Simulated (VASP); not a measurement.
SrMg:

```
CELL_PARAMETERS angstrom
3.90000 0.00000 0.00000
0.00000 3.90000 0.00000
0.00000 0.00000 3.90000
ATOMIC_POSITIONS crystal
Sr 0.50000 0.50000 0.50000
Mg 0.00000 0.00000 0.00000
```

* Program: VASP 6.6.1
* Task: relaxation of cell and atoms
* Functional: LDA
* Potentials or basis: VASP PAW LDA potentials, release 64 (Sr_sv, Mg)
* Cutoff: 600 eV
* k mesh: 5 × 5 × 5
* Occupations: fermi-dirac, width 0.05 eV
* Spin: spin-orbit coupling, no magnetisation

At the start: pressure 3.3 GPa; volume 29.66 Å³/atom.

Question: Where does the relaxation end?

Answer: Over 3 steps the energy falls by 32.4 meV/atom and the volume is 33.10 Å³/atom (+11.6 %); space group Pm-3m (No. 221, to 0.05 Å).

Step by step:
```tsv
step	energy change (eV)	largest force (eV/Å)	pressure (GPa)	volume (Å³)
1	0.0000	0.0000	3.33	59.32
2	-0.0626	0.0000	0.54	64.76
3	-0.0649	0.0000	-0.03	66.20
```

Final structure:
```yaml
crystal:
  lattice:
    - [4.04529, 0.00000, 0.00000]
    - [0.00000, 4.04529, 0.00000]
    - [0.00000, 0.00000, 4.04529]
  atoms:
    - { symbol: Sr, position: [0.50000, 0.50000, 0.50000] }
    - { symbol: Mg, position: [0.00000, 0.00000, 0.00000] }
```

Timing: the LDA cell relaxation with spin-orbit coupling behind this (2 atoms in its input) took 77 s (wall time) on one MPI rank of Intel Xeon Platinum 8488C (Sapphire Rapids). Command: `mpirun -np 1 vasp_ncl > vasp.out`. The host was shared with other jobs, which can slow a run.
